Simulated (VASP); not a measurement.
# In3Bi (Pm-3m) in VASP: notebook

In3Bi is run at these levels: PBEsol; tasks: single point.

Everything below comes from runs of VASP 6.6.1. Logs are shortened: lines on timing, memory, paths and dates and some standing lists are left out, and cuts for length are marked.

### Step 1. The cell of the first run

Symmetry: Pm-3m, No. 221, cubic system. Conventional cell: a = 5.007 Å, b = 5.007 Å, c = 5.007 Å, α = 90.00°, β = 90.00°, γ = 90.00°. In (site symmetry 4/mmm) has 8 In at 3.54 Å and 4 Bi at 3.54 Å within 4.7 Å. Within 4.7 Å of Bi (site symmetry m-3m) lie 12 In at 3.54 Å.

### Step 2. Single point, PBEsol

The input, INCAR:

```
SYSTEM = In3Bi
ALGO = Normal
EDIFF = 1E-6
ENCUT = 500
GGA = PS
GGA_COMPAT = .False.
ISIF = 2
ISMEAR = 1
LASPH = .True.
LCHARG = .False.
LREAL = .False.
LWAVE = .False.
NBANDS = 35
NELM = 120
PREC = Accurate
SIGMA = 0.1
```

The input, KPOINTS:

```
k-points
0
Gamma
  5 5 5
  0 0 0
```

The input, POSCAR:

```
In3Bi
1.0
    5.0073441251      0.0000000000      0.0000000000
    0.0000000000      5.0073441251      0.0000000000
    0.0000000000      0.0000000000      5.0073441251
In Bi
3 1
Direct
    0.0000000000      0.5000000000      0.5000000000
    0.5000000000      0.0000000000      0.5000000000
    0.5000000000      0.5000000000      0.0000000000
    0.0000000000      0.0000000000      0.0000000000
```

Potentials or basis: VASP PAW PBE potentials, release 64 (In_d, Bi_d).

Started as:

```sh
$ cat potpaw_PBE.64/In_d/POTCAR potpaw_PBE.64/Bi_d/POTCAR > POTCAR
$ mpirun -np 1 vasp_std > vasp.out
```

OUTCAR:

```text
SYSTEM = In3Bi
   EDIFF = 1E-6
   ENCUT = 500
   GGA = PS
   ISIF = 2
   ISMEAR = 1
   LASPH = .True.
   LREAL = .False.
   NELM = 120
   PREC = Accurate

 ion  position               nearest neighbor table
   1  0.000  0.500  0.500-   2 3.54   3 3.54   4 3.54   3 3.54   4 3.54   2 3.54   4 3.54   4 3.54
                             2 3.54   3 3.54   3 3.54   2 3.54
   2  0.500  0.000  0.500-   1 3.54   3 3.54   4 3.54   3 3.54   4 3.54   1 3.54   3 3.54   3 3.54
                             1 3.54   4 3.54   4 3.54   1 3.54
   3  0.500  0.500  0.000-   1 3.54   2 3.54   4 3.54   1 3.54   2 3.54   2 3.54   4 3.54   2 3.54
                             1 3.54   4 3.54   1 3.54   4 3.54
   4  0.000  0.000  0.000-   1 3.54   2 3.54   3 3.54   1 3.54   2 3.54   1 3.54   3 3.54   1 3.54
                             2 3.54   3 3.54   2 3.54   3 3.54

  LATTYP: Found a simple cubic cell.
 ALAT       =     5.0073441251

  Lattice vectors:

 A1 = (   5.0073441251,   0.0000000000,   0.0000000000)
 A2 = (   0.0000000000,   5.0073441251,   0.0000000000)
 A3 = (   0.0000000000,   0.0000000000,   5.0073441251)

Analysis of symmetry for initial positions (statically):
=====================================================================
 Subroutine PRICEL returns:
 Original cell was already a primitive cell.

 Routine SETGRP: Setting up the symmetry group for a
 simple cubic supercell.

 Subroutine GETGRP returns: Found 48 space group operations
 (whereof 48 operations were pure point group operations)
 out of a pool of 48 trial point group operations.

The static configuration has the point symmetry O_h .

Analysis of symmetry for dynamics (positions and initial velocities):
=====================================================================
 Subroutine PRICEL returns:
 Original cell was already a primitive cell.

 Routine SETGRP: Setting up the symmetry group for a
 simple cubic supercell.

 Subroutine GETGRP returns: Found 48 space group operations
 (whereof 48 operations were pure point group operations)
 out of a pool of 48 trial point group operations.

The dynamic configuration has the point symmetry O_h .

 Subroutine INISYM returns: Found 48 space group operations
 (whereof 48 operations are pure point group operations),
 and found     1 'primitive' translations

----------------------------------------------------------------------------------------

                                     Primitive cell

  volume of cell :     125.5516

  direct lattice vectors                    reciprocal lattice vectors
     5.007344125  0.000000000  0.000000000     0.199706666  0.000000000  0.000000000
     0.000000000  5.007344125  0.000000000     0.000000000  0.199706666  0.000000000
     0.000000000  0.000000000  5.007344125     0.000000000  0.000000000  0.199706666

  length of vectors
     5.007344125  5.007344125  5.007344125     0.199706666  0.199706666  0.199706666

  position of ions in fractional coordinates (direct lattice)
     0.000000000  0.500000000  0.500000000
     0.500000000  0.000000000  0.500000000
     0.500000000  0.500000000  0.000000000
     0.000000000  0.000000000  0.000000000

  ion indices of the primitive-cell ions
   primitive index   ion index
                 1           1
                 2           2
                 3           3
                 4           4

----------------------------------------------------------------------------------------

 KPOINTS: k-points

Automatic generation of k-mesh.
 Grid dimensions read from file:
 generate k-points for:    5    5    5

 Generating k-lattice:

  Cartesian coordinates                     Fractional coordinates (reciprocal lattice)
     0.039941333  0.000000000  0.000000000     0.200000000  0.000000000  0.000000000
     0.000000000  0.039941333  0.000000000     0.000000000  0.200000000  0.000000000
     0.000000000  0.000000000  0.039941333     0.000000000  0.000000000  0.200000000

  Length of vectors
     0.039941333  0.039941333  0.039941333

  Shift w.r.t. Gamma in fractional coordinates (k-lattice)
     0.000000000  0.000000000  0.000000000

 Subroutine IBZKPT returns following result:
 ===========================================

 Found     10 irreducible k-points:

 Following reciprocal coordinates:
            Coordinates               Weight
  0.000000  0.000000  0.000000      1.000000
  0.200000  0.000000  0.000000      6.000000
  0.400000  0.000000  0.000000      6.000000
  0.200000  0.200000  0.000000     12.000000
  0.400000  0.200000  0.000000     24.000000
  0.400000  0.400000  0.000000     12.000000
  0.200000  0.200000  0.200000      8.000000
  0.400000  0.200000  0.200000     24.000000
  0.400000  0.400000  0.200000     24.000000
  0.400000  0.400000  0.400000      8.000000
   k-points           NKPTS =     10   k-points in BZ     NKDIM =     10   number of bands    NBANDS=     35
   number of dos      NEDOS =    301   number of ions     NIONS =      4
   total plane-waves  NPLWV =  64000
   dimension x,y,z NGX =    40 NGY =   40 NGZ =   40
   dimension x,y,z NGXF=    80 NGYF=   80 NGZF=   80
   ions per type =               3   1
   NGX,Y,Z   is equivalent  to a cutoff of  13.28, 13.28, 13.28 a.u.
   NGXF,Y,Z  is equivalent  to a cutoff of  26.56, 26.56, 26.56 a.u.
 SYSTEM =  In3Bi
   PREC   = accura    normal or accurate (medium, high low for compatibility)
   ISTART =      0    job   : 0-new  1-cont  2-samecut
   ICHARG =      2    charge: 1-file 2-atom 10-const
   ISPIN  =      1    spin polarized calculation?
   LNONCOLLINEAR =      F non collinear calculations
   LSORBIT =      F    spin-orbit coupling
   LASPH  =      T    aspherical Exc in radial PAW
   ENCUT  =  500.0 eV  36.75 Ry    6.06 a.u.   9.13  9.13  9.13*2*pi/ulx,y,z
   NELM   =    120;   NELMIN=  2; NELMDL= -5     # of ELM steps
   EDIFF  = 0.1E-05   stopping-criterion for ELM
   LREAL  =      F    real-space projection
   EDIFFG = 0.1E-04   stopping-criterion for IOM
   NSW    =      0    number of steps for IOM
   IBRION =     -1    ionic relax: 0-MD 1-quasi-New 2-CG
   NFREE  =      0    steps in history (QN), initial steepest desc. (CG)
   ISIF   =      2    stress and relaxation
   ISYM   =      2    0-nonsym 1-usesym 2-fastsym
   POTIM  = 0.5000    time-step for ionic-motion
   TEBEG  =    0.0;   TEEND  =   0.0 temperature during run
   PSTRESS=    0.0 pullay stress
   NELECT =      54.0000    total number of electrons
   NUPDOWN=      -1.0000    fix difference up-down
   EMIN   =  10.00;   EMAX   =-10.00  energy-range for DOS
   EFERMI =   0.00;   METHOD = LEGACY
   ISMEAR =     1;   SIGMA  =   0.10  broadening in eV -4-tet -1-fermi 0-gaus
   EFERMI_NEDOS =   21; number of points for ismear=-14 and -15
   IALGO  =     38    algorithm
   IMIX   =      4    mixing-type and parameters
     AMIX     =   0.40;   BMIX     =  1.00
     AMIX_MAG =   1.60;   BMIX_MAG =  1.00
  volume/ion in A,a.u.               =      31.39       211.82
  Fermi-wavevector in a.u.,A,eV,Ry     =   1.235754  2.335236 20.777288  1.527088
  Thomas-Fermi vector in A             =   2.370390
   LORBIT       =      0    0 simple, 1 ext, 2 COOP (PROOUT), +10 PAW based schemes
   GGA     = PS    functional components
   LHFCALC =     F    Hartree Fock is set to
   AEXX    =    0.0000 exact exchange contribution
   IVDW    =     0    specifies the selected vdW correction
   LEPSILON=     F    determine dielectric tensor
   LRPA    =     F    only Hartree local field effects (RPA)
 non-spin polarized calculation
 Methfessel and Paxton  Order N= 1 SIGMA  =   0.10
  energy-cutoff  :      500.00
  volume of cell :      125.55
 maximum number of plane-waves:      3199
 NGX is ok and might be reduce to    40
   NGX = 19   NGY = 19   NGZ = 19

 number of electron      54.0000048 magnetization

 Free energy of the ion-electron system (eV)
  ---------------------------------------------------
  ext. energy  EPLUGINS =         0.00000000
  ---------------------------------------------------
  free energy    TOTEN  =       -12.88512869 eV

  energy without entropy =      -12.87491361  energy(sigma->0) =      -12.88172366

 E-fermi :   5.9782     XC(G=0):  -9.7695

 val. band max:        5.9649497054   @ k =   0.4000   0.2000   0.2000
 cond. band min:       5.9879092732   @ k =   0.2000   0.2000   0.2000
 fundamental gap:      0.0229595678
 Fermi energy:         5.9782461260

 k-point     1 :       0.0000    0.0000    0.0000
  band No.  band energies     occupation
      1     -16.5713      2.00000
      2     -16.5713      2.00000
      3     -16.5703      2.00000
      4     -16.5703      2.00000
      5     -16.5703      2.00000
      6      -8.5127      2.00000
[... 27 lines left out ...]
     34      11.3749      0.00000
     35      12.1111      0.00000

 k-point     2 :       0.2000    0.0000    0.0000
  band No.  band energies     occupation
      1     -16.5712      2.00000
      2     -16.5703      2.00000
      3     -16.5703      2.00000
      4     -16.5702      2.00000
      5     -16.5702      2.00000
      6      -8.5056      2.00000
[... 27 lines left out ...]
     34      12.0660      0.00000
     35      12.7258      0.00000

 k-point     3 :       0.4000    0.0000    0.0000
  band No.  band energies     occupation
      1     -16.5710      2.00000
      2     -16.5704      2.00000
      3     -16.5704      2.00000
      4     -16.5702      2.00000
      5     -16.5685      2.00000
      6      -8.4990      2.00000
[... 27 lines left out ...]
     34      11.0412      0.00000
     35      11.6090      0.00000
[... 191 lines left out ...]
 k-point     9 :       0.4000    0.4000    0.2000
  band No.  band energies     occupation
      1     -16.5715      2.00000
      2     -16.5708      2.00000
      3     -16.5708      2.00000
      4     -16.5687      2.00000
      5     -16.5670      2.00000
      6      -8.4501      2.00000
[... 27 lines left out ...]
     34      11.1421      0.00000
     35      11.5600      0.00000

 k-point    10 :       0.4000    0.4000    0.4000
  band No.  band energies     occupation
      1     -16.5715      2.00000
      2     -16.5715      2.00000
      3     -16.5715      2.00000
      4     -16.5671      2.00000
      5     -16.5671      2.00000
      6      -8.4740      2.00000
[... 27 lines left out ...]
     34      12.3461      0.00000
     35      12.9004      0.00000

------------------------ aborting loop because EDIFF is reached ----------------------------------------

  FORCE on cell =-STRESS in cart. coord.  units (eV):
  Direction    XX          YY          ZZ          XY          YZ          ZX
  --------------------------------------------------------------------------------------
  -------------------------------------------------------------------------------------
  Total       -3.0511011     -3.0511011     -3.0511011      0.0000000     -0.0000000      0.0000000
  in kB      -38.9354200    -38.9354200    -38.9354200      0.0000000     -0.0000000      0.0000000
  external PRESSURE =     -38.9354200 kB  Pullay stress =       0.0000000 kB

 VOLUME and BASIS-vectors are now :
 -----------------------------------------------------------------------------
  energy-cutoff  :      500.00
  volume of cell :      125.55
      direct lattice vectors                 reciprocal lattice vectors
     5.007344125  0.000000000  0.000000000     0.199706666  0.000000000  0.000000000
     0.000000000  5.007344125  0.000000000     0.000000000  0.199706666  0.000000000
     0.000000000  0.000000000  5.007344125     0.000000000  0.000000000  0.199706666

 POSITION                                       TOTAL-FORCE (eV/Angst)
 -----------------------------------------------------------------------------------
      0.00000      2.50367      2.50367         0.000000      0.000000      0.000000
      2.50367      0.00000      2.50367         0.000000      0.000000      0.000000
      2.50367      2.50367      0.00000         0.000000      0.000000      0.000000
      0.00000      0.00000      0.00000         0.000000      0.000000      0.000000
 -----------------------------------------------------------------------------------
    total drift:                               -0.000000     -0.000000     -0.000000

  FREE ENERGIE OF THE ION-ELECTRON SYSTEM (eV)
  ---------------------------------------------------
  free  energy   TOTEN  =       -12.8851286885 eV

  energy  without entropy=      -12.8749136128  energy(sigma->0) =      -12.88172366
```

Run time: 58 s. Hardware: 1 thread of Intel Xeon 8481C, shared host; peak memory 0.24 GiB.

What came out:

```
Free energy            : -12.8851 eV
Pressure               : -3.9 GPa
Band gap on the k mesh : zero (bands 27 and 28 overlap by 1.91 eV)
```

Levels at points of the mesh, in eV from the Fermi level:
```csv
k point,band 23,band 24,band 25,band 26,band 27,band 28,band 29,band 30,band 31,band 32
"(0.00, 0.00, 0.00)",-2.57,-2.57,-2.52,-2.52,-2.52,2.24,2.24,2.24,3.47,3.47
```

Caveat: the cell stands under tension; the PAW data sets were made with another functional, which shifts forces and pressure a little; spin-orbit coupling is left out, which moves the levels of the heavy elements.

[end of part 1 of 2]

The gap in the log of VASP goes by the Fermi energy; the results here count the filled bands.